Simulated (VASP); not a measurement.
A run of VASP 6.6.1:

File INCAR:

```
PREC     = Accurate       # precision mode
ENCUT    = 520            # plane-wave cutoff, eV
EDIFF    = 1E-7           # SCF threshold, eV
ISMEAR   = 1              # smearing method
SIGMA    = 0.1            # smearing width, eV
LREAL    = F              # projectors in reciprocal space
LASPH    = T              # aspherical terms in the spheres
NELM     = 150            # most SCF steps
ALGO     = Normal         # electronic algorithm
ISIF     = 2              # what is computed and relaxed
LWAVE    = F              # write WAVECAR
LCHARG   = F              # write CHGCAR
ISPIN    = 2              # spin polarisation
MAGMOM   = 3 1.5 1.5 1.5  # initial moments
LORBIT   = 11             # projections on sites
LMAXMIX  = 4              # l up to which the mixer works
GGA      = PS             # functional
IVDW     = 12             # dispersion correction
NBANDS   = 33             # bands
```

Contents of KPOINTS:

```
Automatic mesh
0
Gamma
  5 5 5
  0.5 0.5 0.5
```

File POSCAR:

```
CrNi3
1.0
    3.5445650000      0.0000000000      0.0000000000
    0.0000000000      3.5445650000      0.0000000000
    0.0000000000      0.0000000000      3.5445650000
Cr Ni
1 3
Direct
    0.0000000000      0.0000000000      0.0000000000
    0.0000000000      0.5000000000      0.5000000000
    0.5000000000      0.5000000000      0.0000000000
    0.5000000000      0.0000000000      0.5000000000
```

Potentials or basis: VASP PAW PBE potentials, release 64 (Cr_pv, Ni).

Run with:

```bash
$ cat potpaw_PBE.64/Cr_pv/POTCAR potpaw_PBE.64/Ni/POTCAR > POTCAR
$ mpirun -np 1 vasp_std > vasp.out
```

Hardware: 1 thread of Intel(R) Xeon(R) 6975P-C (Granite Rapids), with other jobs on the host.

Q: Estimate the wall time of this run.

A: It took 29 s on 1 thread of Intel(R) Xeon(R) 6975P-C (Granite Rapids), on a shared host, peak memory 0.19 GiB. Counts: scf iterations 18, k points 10.
